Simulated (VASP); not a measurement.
# Hf8ClO16 (a cell with a defect) in VASP: single point with PBE

Aim: the single point of Hf8ClO16 (a cell with a defect) with PBE.

All numbers are computed with VASP 6.6.1; they aren't measurements. Logs are shortened: lines on timing, memory, paths and dates and some standing lists are left out, and cuts for length are marked.

**1. The cell of the first run**

The cell holds a defect, 25 atoms: a = 7.471 Å, b = 6.784 Å, c = 7.336 Å, α = 63.75°, β = 65.72°, γ = 61.72°.

**2. Single point, PBE**

File INCAR:

```
PREC     = Accurate       # precision mode
ENCUT    = 520            # plane-wave cutoff, eV
EDIFF    = 1E-6           # SCF threshold, eV
ISMEAR   = -1             # smearing method
SIGMA    = 0.01           # smearing width, eV
LREAL    = False          # projectors in reciprocal space
LASPH    = True           # aspherical terms in the spheres
NELM     = 120            # most SCF steps
ALGO     = Normal         # electronic algorithm
ISIF     = 2              # what is computed and relaxed
LWAVE    = False          # write WAVECAR
LCHARG   = False          # write CHGCAR
GGA      = PE             # functional
NBANDS   = 110            # bands
NELECT   = 184.0        
GGA_COMPAT= False
```

File KPOINTS:

```
Automatic mesh
0
Gamma
  1 1 1
  0.25 0.25 0.25
```

File POSCAR:

```
Hf8ClO16
1.0
   -0.8929106200      5.2124939800      5.2775973300
    4.2687115500      0.0000000000      5.2725637200
    5.1616221700      5.2124939800     -0.0050336100
Hf O Cl
8 16 1
Direct
    0.4490988435      0.3171993828     -0.0497028906
    0.9628918310      0.7300756553      0.5440963843
   -0.0493575759      0.7830522643      1.0037625151
    0.5291713183      0.2485149737      0.4331227427
    0.0684247523      0.1805695772      0.5482926985
    0.5545042318      0.7645645062      0.9563970815
    0.5672990712      0.7139357896      0.4956692548
    0.9916593027      0.2466752093      0.0664031183
    0.1027773837      0.8275520623      0.6650546781
    0.6153729989      0.3549959658      0.1115989678
    0.1303162904      0.4313050929      0.1202896585
    0.6348508673      0.9169650935      0.6305865654
    0.4119141300      0.6711800016      0.8344385804
    0.8988614478      0.1444369893      0.3881919331
    0.3869857254      0.0644952533      0.3818658101
    0.8836365554      0.5785335307      0.8713091644
    0.3125476774      0.1150236019     -0.0504493411
    0.8317367274      0.4854363187      0.5839654352
    0.0218738700      0.0847598380      0.8721622705
    0.6746414650      0.6270324407      0.2269728137
    0.2061073980      0.3864404907      0.5437378805
    0.6847039508      1.0096415651      0.9196637535
    0.4951757103      0.4126714513      0.6272890873
    0.8379571705      0.8683503769      0.2753926046
    0.2540957779      0.7550959096      0.2466414910
```

Potentials or basis: VASP PAW PBE potentials, release 64 (Hf_pv, O, Cl).

Run with:

```bash
cat potpaw_PBE.64/Hf_pv/POTCAR potpaw_PBE.64/O/POTCAR potpaw_PBE.64/Cl/POTCAR > POTCAR
mpirun -np 1 vasp_std > vasp.out
```

OUTCAR:

```text
PREC = Accurate
   ENCUT = 520
   EDIFF = 1E-6
   ISMEAR = -1
   LREAL = False
   LASPH = True
   NELM = 120
   ISIF = 2
   GGA = PE
   NELECT = 184.0

 ion  position               nearest neighbor table
   1  0.449  0.317  0.950-  22 2.03  17 2.06  13 2.08  23 2.08  11 2.12  10 2.19  15 2.81   7 3.32
                             8 3.38   6 3.43   6 3.50   3 3.57   4 3.62   4 3.79   3 3.80
   2  0.963  0.730  0.544-   9 2.06  16 2.10  12 2.12  18 2.16  24 2.16  21 2.17  25 2.38  14 2.40
                             7 3.17   6 3.30   5 3.41   3 3.51   5 3.51   4 3.52   8 3.72   8 3.79
   3  0.951  0.783  0.004-  22 1.99  24 2.05  19 2.07  11 2.08   9 2.21  16 2.32  20 2.41   6 3.18
                             5 3.33   8 3.34   2 3.51   8 3.54   7 3.57   1 3.57   1 3.80   2 3.85
   4  0.529  0.249  0.433-  12 2.04  23 2.04  10 2.05  21 2.07  15 2.20  14 2.42  20 2.81  24 2.85
                            25 3.06   7 3.33   8 3.39   5 3.40   2 3.52   7 3.54   1 3.62   6 3.71
   5  0.068  0.181  0.548-  18 2.03  21 2.07   9 2.08  19 2.09  15 2.11  14 2.19  11 2.79   3 3.33
                             4 3.40   2 3.41   2 3.51   7 3.57   8 3.61   7 3.79   8 3.80
   6  0.555  0.765  0.956-  13 2.06  12 2.09  16 2.13  20 2.16  22 2.17  17 2.20  10 2.38  25 2.38
                             3 3.18   2 3.30   1 3.43   1 3.50   7 3.50   8 3.53   4 3.71   4 3.80
   7  0.567  0.714  0.496-  18 2.00  20 2.04  23 2.07  15 2.07  13 2.22  12 2.33  24 2.37   2 3.17
                             1 3.32   4 3.33   6 3.50   4 3.54   3 3.57   5 3.57   5 3.79   6 3.85
   8  0.992  0.247  0.066-  16 2.04  19 2.04  14 2.05  17 2.06  11 2.19  10 2.46  24 2.85  20 2.87
                            25 2.96   3 3.34   1 3.38   4 3.39   6 3.53   3 3.54   5 3.61   2 3.72
   9  0.103  0.828  0.665-   2 2.06   5 2.08   3 2.21
  10  0.615  0.355  0.112-   4 2.05   1 2.19   6 2.38   8 2.46
  11  0.130  0.431  0.120-   3 2.08   1 2.12   8 2.19   5 2.79
  12  0.635  0.917  0.631-   4 2.04   6 2.09   2 2.12   7 2.33
  13  0.412  0.671  0.834-   6 2.06   1 2.08   7 2.22
  14  0.899  0.144  0.388-   8 2.05   5 2.19   2 2.40   4 2.42
  15  0.387  0.064  0.382-   7 2.07   5 2.11   4 2.20   1 2.81
  16  0.884  0.579  0.871-   8 2.04   2 2.10   6 2.13   3 2.32
  17  0.313  0.115  0.950-   8 2.06   1 2.06   6 2.20
  18  0.832  0.485  0.584-   7 2.00   5 2.03   2 2.16
  19  0.022  0.085  0.872-   8 2.04   3 2.07   5 2.09
  20  0.675  0.627  0.227-   7 2.04   6 2.16   3 2.41   4 2.81   8 2.87
  21  0.206  0.386  0.544-   4 2.07   5 2.07   2 2.17
  22  0.685  0.010  0.920-   3 1.99   1 2.03   6 2.17
  23  0.495  0.413  0.627-   4 2.04   7 2.07   1 2.08
  24  0.838  0.868  0.275-   3 2.05   2 2.16   7 2.37   4 2.85   8 2.85
  25  0.254  0.755  0.247-   2 2.38   6 2.38   8 2.96   4 3.06

  LATTYP: Found a base centered monoclinic cell.
 ALAT       =    10.3232492488
 B/A-ratio  =     1.0098552993
 C/A-ratio  =     0.6571515129
 COS(beta)  =    -0.6284796796

  Lattice vectors:

 A1 = (  -5.1616221700,   5.2124939800,   0.0050336100)
 A2 = (  -5.1616221700,  -5.2124939800,   0.0050336100)
 A3 = (   4.2687115500,   0.0000000000,   5.2725637200)

Analysis of symmetry for initial positions (statically):
=====================================================================
 Subroutine PRICEL returns:
 Original cell was already a primitive cell.

 Routine SETGRP: Setting up the symmetry group for a
 base centered monoclinic supercell.

 Subroutine GETGRP returns: Found  1 space group operations
 (whereof  1 operations were pure point group operations)
 out of a pool of  4 trial point group operations.

The static configuration has the point symmetry C_1 .

Analysis of symmetry for dynamics (positions and initial velocities):
=====================================================================
 Subroutine PRICEL returns:
 Original cell was already a primitive cell.

 Routine SETGRP: Setting up the symmetry group for a
 base centered monoclinic supercell.

 Subroutine GETGRP returns: Found  1 space group operations
 (whereof  1 operations were pure point group operations)
 out of a pool of  4 trial point group operations.

The dynamic configuration has the point symmetry C_1 .

 Subroutine INISYM returns: Found  1 space group operations
 (whereof  1 operations are pure point group operations),
 and found     1 'primitive' translations

----------------------------------------------------------------------------------------

                                     Primitive cell

  volume of cell :     283.9399

  direct lattice vectors                    reciprocal lattice vectors
    -0.892910620  5.212493980  5.277597330    -0.096792351  0.095923372  0.078363895
     4.268711550  0.000000000  5.272563720     0.096977163 -0.095923372  0.111147536
     5.161622170  5.212493980 -0.005033610     0.096792351  0.095923372 -0.078363895

  length of vectors
     7.471306207  6.783938862  7.335697803     0.157197177  0.175953511  0.157197177

  position of ions in fractional coordinates (direct lattice)
     0.449098844  0.317199383  0.950297109
     0.962891831  0.730075655  0.544096384
     0.950642424  0.783052264  0.003762515
     0.529171318  0.248514974  0.433122743
     0.068424752  0.180569577  0.548292698
     0.554504232  0.764564506  0.956397082
[... 17 lines left out ...]
     0.837957170  0.868350377  0.275392605
     0.254095778  0.755095910  0.246641491

  ion indices of the primitive-cell ions
   primitive index   ion index
                 1           1
                 2           2
                 3           3
                 4           4
                 5           5
                 6           6
[... 17 lines left out ...]
                24          24
                25          25

----------------------------------------------------------------------------------------

 KPOINTS: Automatic mesh

Automatic generation of k-mesh.
 Grid dimensions read from file:
 generate k-points for:    1    1    1

 Generating k-lattice:

  Cartesian coordinates                     Fractional coordinates (reciprocal lattice)
    -0.096792351  0.095923372  0.078363895     1.000000000  0.000000000  0.000000000
     0.096977163 -0.095923372  0.111147536     0.000000000  1.000000000 -0.000000000
     0.096792351  0.095923372 -0.078363895     0.000000000 -0.000000000  1.000000000

  Length of vectors
     0.157197177  0.175953511  0.157197177

  Shift w.r.t. Gamma in fractional coordinates (k-lattice)
     0.250000000  0.250000000  0.250000000

 Subroutine IBZKPT returns following result:
 ===========================================

 Found      2 irreducible k-points:

 Following reciprocal coordinates:
            Coordinates               Weight
  0.250000  0.250000  0.250000      2.000000
 -0.000000 -0.250000 -0.000000      2.000000
   k-points           NKPTS =      2   k-points in BZ     NKDIM =      2   number of bands    NBANDS=    110
   number of dos      NEDOS =    301   number of ions     NIONS =     25
   total plane-waves  NPLWV = 156800
   dimension x,y,z NGX =    56 NGY =   50 NGZ =   56
   dimension x,y,z NGXF=   112 NGYF=  100 NGZF=  112
   ions per type =               8  16   1
   NGX,Y,Z   is equivalent  to a cutoff of  12.46, 12.25, 12.69 a.u.
   NGXF,Y,Z  is equivalent  to a cutoff of  24.92, 24.51, 25.38 a.u.
 SYSTEM =  unknown system
   PREC   = accura    normal or accurate (medium, high low for compatibility)
   ISTART =      0    job   : 0-new  1-cont  2-samecut
   ICHARG =      2    charge: 1-file 2-atom 10-const
   ISPIN  =      1    spin polarized calculation?
   LNONCOLLINEAR =      F non collinear calculations
   LSORBIT =      F    spin-orbit coupling
   LASPH  =      T    aspherical Exc in radial PAW
   ENCUT  =  520.0 eV  38.22 Ry    6.18 a.u.  13.89 12.61 13.64*2*pi/ulx,y,z
   NELM   =    120;   NELMIN=  2; NELMDL= -5     # of ELM steps
   EDIFF  = 0.1E-05   stopping-criterion for ELM
   LREAL  =      F    real-space projection
   EDIFFG = 0.1E-04   stopping-criterion for IOM
   NSW    =      0    number of steps for IOM
   IBRION =     -1    ionic relax: 0-MD 1-quasi-New 2-CG
   NFREE  =      0    steps in history (QN), initial steepest desc. (CG)
   ISIF   =      2    stress and relaxation
   ISYM   =      2    0-nonsym 1-usesym 2-fastsym
   POTIM  = 0.5000    time-step for ionic-motion
   TEBEG  =    0.0;   TEEND  =   0.0 temperature during run
   PSTRESS=    0.0 pullay stress
   NELECT =     184.0000    total number of electrons
   NUPDOWN=      -1.0000    fix difference up-down
   EMIN   =  10.00;   EMAX   =-10.00  energy-range for DOS
   EFERMI =   0.00;   METHOD = LEGACY
   ISMEAR =    -1;   SIGMA  =   0.01  broadening in eV -4-tet -1-fermi 0-gaus
   EFERMI_NEDOS =   21; number of points for ismear=-14 and -15
   IALGO  =     38    algorithm
   IMIX   =      4    mixing-type and parameters
     AMIX     =   0.40;   BMIX     =  1.00
     AMIX_MAG =   1.60;   BMIX_MAG =  1.00
  volume/ion in A,a.u.               =      11.36        76.64
  Fermi-wavevector in a.u.,A,eV,Ry     =   1.416681  2.677138 27.306679  2.006984
  Thomas-Fermi vector in A             =   2.537990
   LORBIT       =      0    0 simple, 1 ext, 2 COOP (PROOUT), +10 PAW based schemes
   GGA     = PE    functional components
   LHFCALC =     F    Hartree Fock is set to
   AEXX    =    0.0000 exact exchange contribution
   IVDW    =     0    specifies the selected vdW correction
   LEPSILON=     F    determine dielectric tensor
   LRPA    =     F    only Hartree local field effects (RPA)
 non-spin polarized calculation
  energy-cutoff  :      520.00
  volume of cell :      283.94
 maximum number of plane-waves:      7636
 NGX is ok and might be reduce to    56
   NGX = 27   NGY = 25   NGZ = 27

 number of electron     184.0000021 magnetization

 Free energy of the ion-electron system (eV)
  ---------------------------------------------------
  ext. energy  EPLUGINS =         0.00000000
  ---------------------------------------------------
  free energy    TOTEN  =      -236.65677625 eV

  energy without entropy =     -236.65677625  energy(sigma->0) =     -236.65677625

 E-fermi :   4.1227     XC(G=0): -11.6639

 val. band max:        3.8138578238   @ k =   0.2500   0.2500   0.2500
 cond. band min:       8.0230407079   @ k =  -0.0000  -0.2500  -0.0000
 fundamental gap:      4.2091828841
 Fermi energy:         4.1226827588

 k-point     1 :       0.2500    0.2500    0.2500
  band No.  band energies     occupation
      1     -26.2668      2.00000
      2     -26.2130      2.00000
      3     -26.1195      2.00000
      4     -26.0527      2.00000
      5     -26.0404      2.00000
      6     -25.9927      2.00000
[... 96 lines left out ...]
    103       9.3915      0.00000
    104       9.4640      0.00000

 k-point     2 :      -0.0000   -0.2500   -0.0000
  band No.  band energies     occupation
      1     -26.2524      2.00000
      2     -26.2025      2.00000
      3     -26.1209      2.00000
      4     -26.0589      2.00000
      5     -26.0483      2.00000
      6     -26.0129      2.00000
[... 96 lines left out ...]
    103       9.3083      0.00000
    104       9.3878      0.00000
 [bands above 104 left out]

------------------------ aborting loop because EDIFF is reached ----------------------------------------

  FORCE on cell =-STRESS in cart. coord.  units (eV):
  Direction    XX          YY          ZZ          XY          YZ          ZX
  --------------------------------------------------------------------------------------
  -------------------------------------------------------------------------------------
  Total       15.9383997     23.1444028     28.5787703     -1.2251419      0.0322633     -3.2925406
  in kB       89.9350404    130.5960972    161.2604088     -6.9130647      0.1820507    -18.5787017
  external PRESSURE =     127.2638488 kB  Pullay stress =       0.0000000 kB

 VOLUME and BASIS-vectors are now :
 -----------------------------------------------------------------------------
  energy-cutoff  :      520.00
  volume of cell :      283.94
      direct lattice vectors                 reciprocal lattice vectors
    -0.892910620  5.212493980  5.277597330    -0.096792351  0.095923372  0.078363895
     4.268711550  0.000000000  5.272563720     0.096977163 -0.095923372  0.111147536
     5.161622170  5.212493980 -0.005033610     0.096792351  0.095923372 -0.078363895

 POSITION                                       TOTAL-FORCE (eV/Angst)
 -----------------------------------------------------------------------------------
      5.85810      7.29434      4.03783         0.041580     -0.127825      0.067622
      5.06513      7.85517      8.92839         0.028128     -0.018906     -0.150639
      2.51321      4.97483      9.14578         0.130691     -0.098111     -0.098555
      2.82395      5.01595      4.10088         0.114053     -0.030738      0.110098
      3.53978      3.21464      1.31042        -0.042604      0.130177     -0.068593
      7.70514      7.87556      6.95285         0.002310      0.022718      0.179730
[... 17 lines left out ...]
      4.37999      5.80333      8.99945        -0.091160      0.097367      0.022607
      4.26947      2.61009      5.32107        -0.004231     -0.004310     -0.004508
 -----------------------------------------------------------------------------------
    total drift:                               -0.000805     -0.000089     -0.000096

  FREE ENERGIE OF THE ION-ELECTRON SYSTEM (eV)
  ---------------------------------------------------
  free  energy   TOTEN  =      -236.6567762510 eV

  energy  without entropy=     -236.6567762510  energy(sigma->0) =     -236.65677625
```

Wall time 2 min (1 thread of Intel Xeon (Emerald Rapids), shared host); peak memory 0.41 GiB.

What came out:

| Property | Result |
| --- | --- |
| Free energy | -236.6568 eV |
| Largest force | 0.191 eV/Å |

Forces in eV/Å, atoms in the order of the input:
```
Hf   0.042 -0.128  0.068
Hf   0.028 -0.019 -0.151
Hf   0.131 -0.098 -0.099
Hf   0.114 -0.031  0.110
Hf  -0.043  0.130 -0.069
Hf   0.002  0.023  0.180
Hf  -0.111  0.113  0.085
Hf  -0.100  0.034 -0.130
O    0.041 -0.122  0.045
O   -0.023  0.020 -0.094
O   -0.025 -0.046  0.032
O   -0.106  0.009 -0.076
O   -0.052  0.130 -0.037
O    0.016 -0.027  0.094
O    0.026  0.032 -0.019
O    0.095 -0.018  0.072
O    0.046  0.023  0.068
O    0.086 -0.013  0.058
O    0.064 -0.087  0.080
O    0.091 -0.103 -0.020
O   -0.065 -0.011 -0.086
O   -0.097  0.000 -0.053
O   -0.066  0.094 -0.077
O   -0.091  0.097  0.023
Cl  -0.004 -0.004 -0.005
```

Levels at points of the mesh, in eV from the Fermi level:
```csv
k point,band 90,band 91,band 92,band 93,band 94,band 95
"(0.25, 0.25, 0.25)",-0.85,-0.60,-0.31,3.92,4.21,4.30
```

Caveat: the k points lie up to 0.55 Å⁻¹ apart; the cell carries a net charge on a neutralising background, which shifts energy and pressure; the cell is charged against a uniform background, so pressure and absolute levels hang on convention; spin-orbit coupling is left out, which moves the levels of the heavy elements.
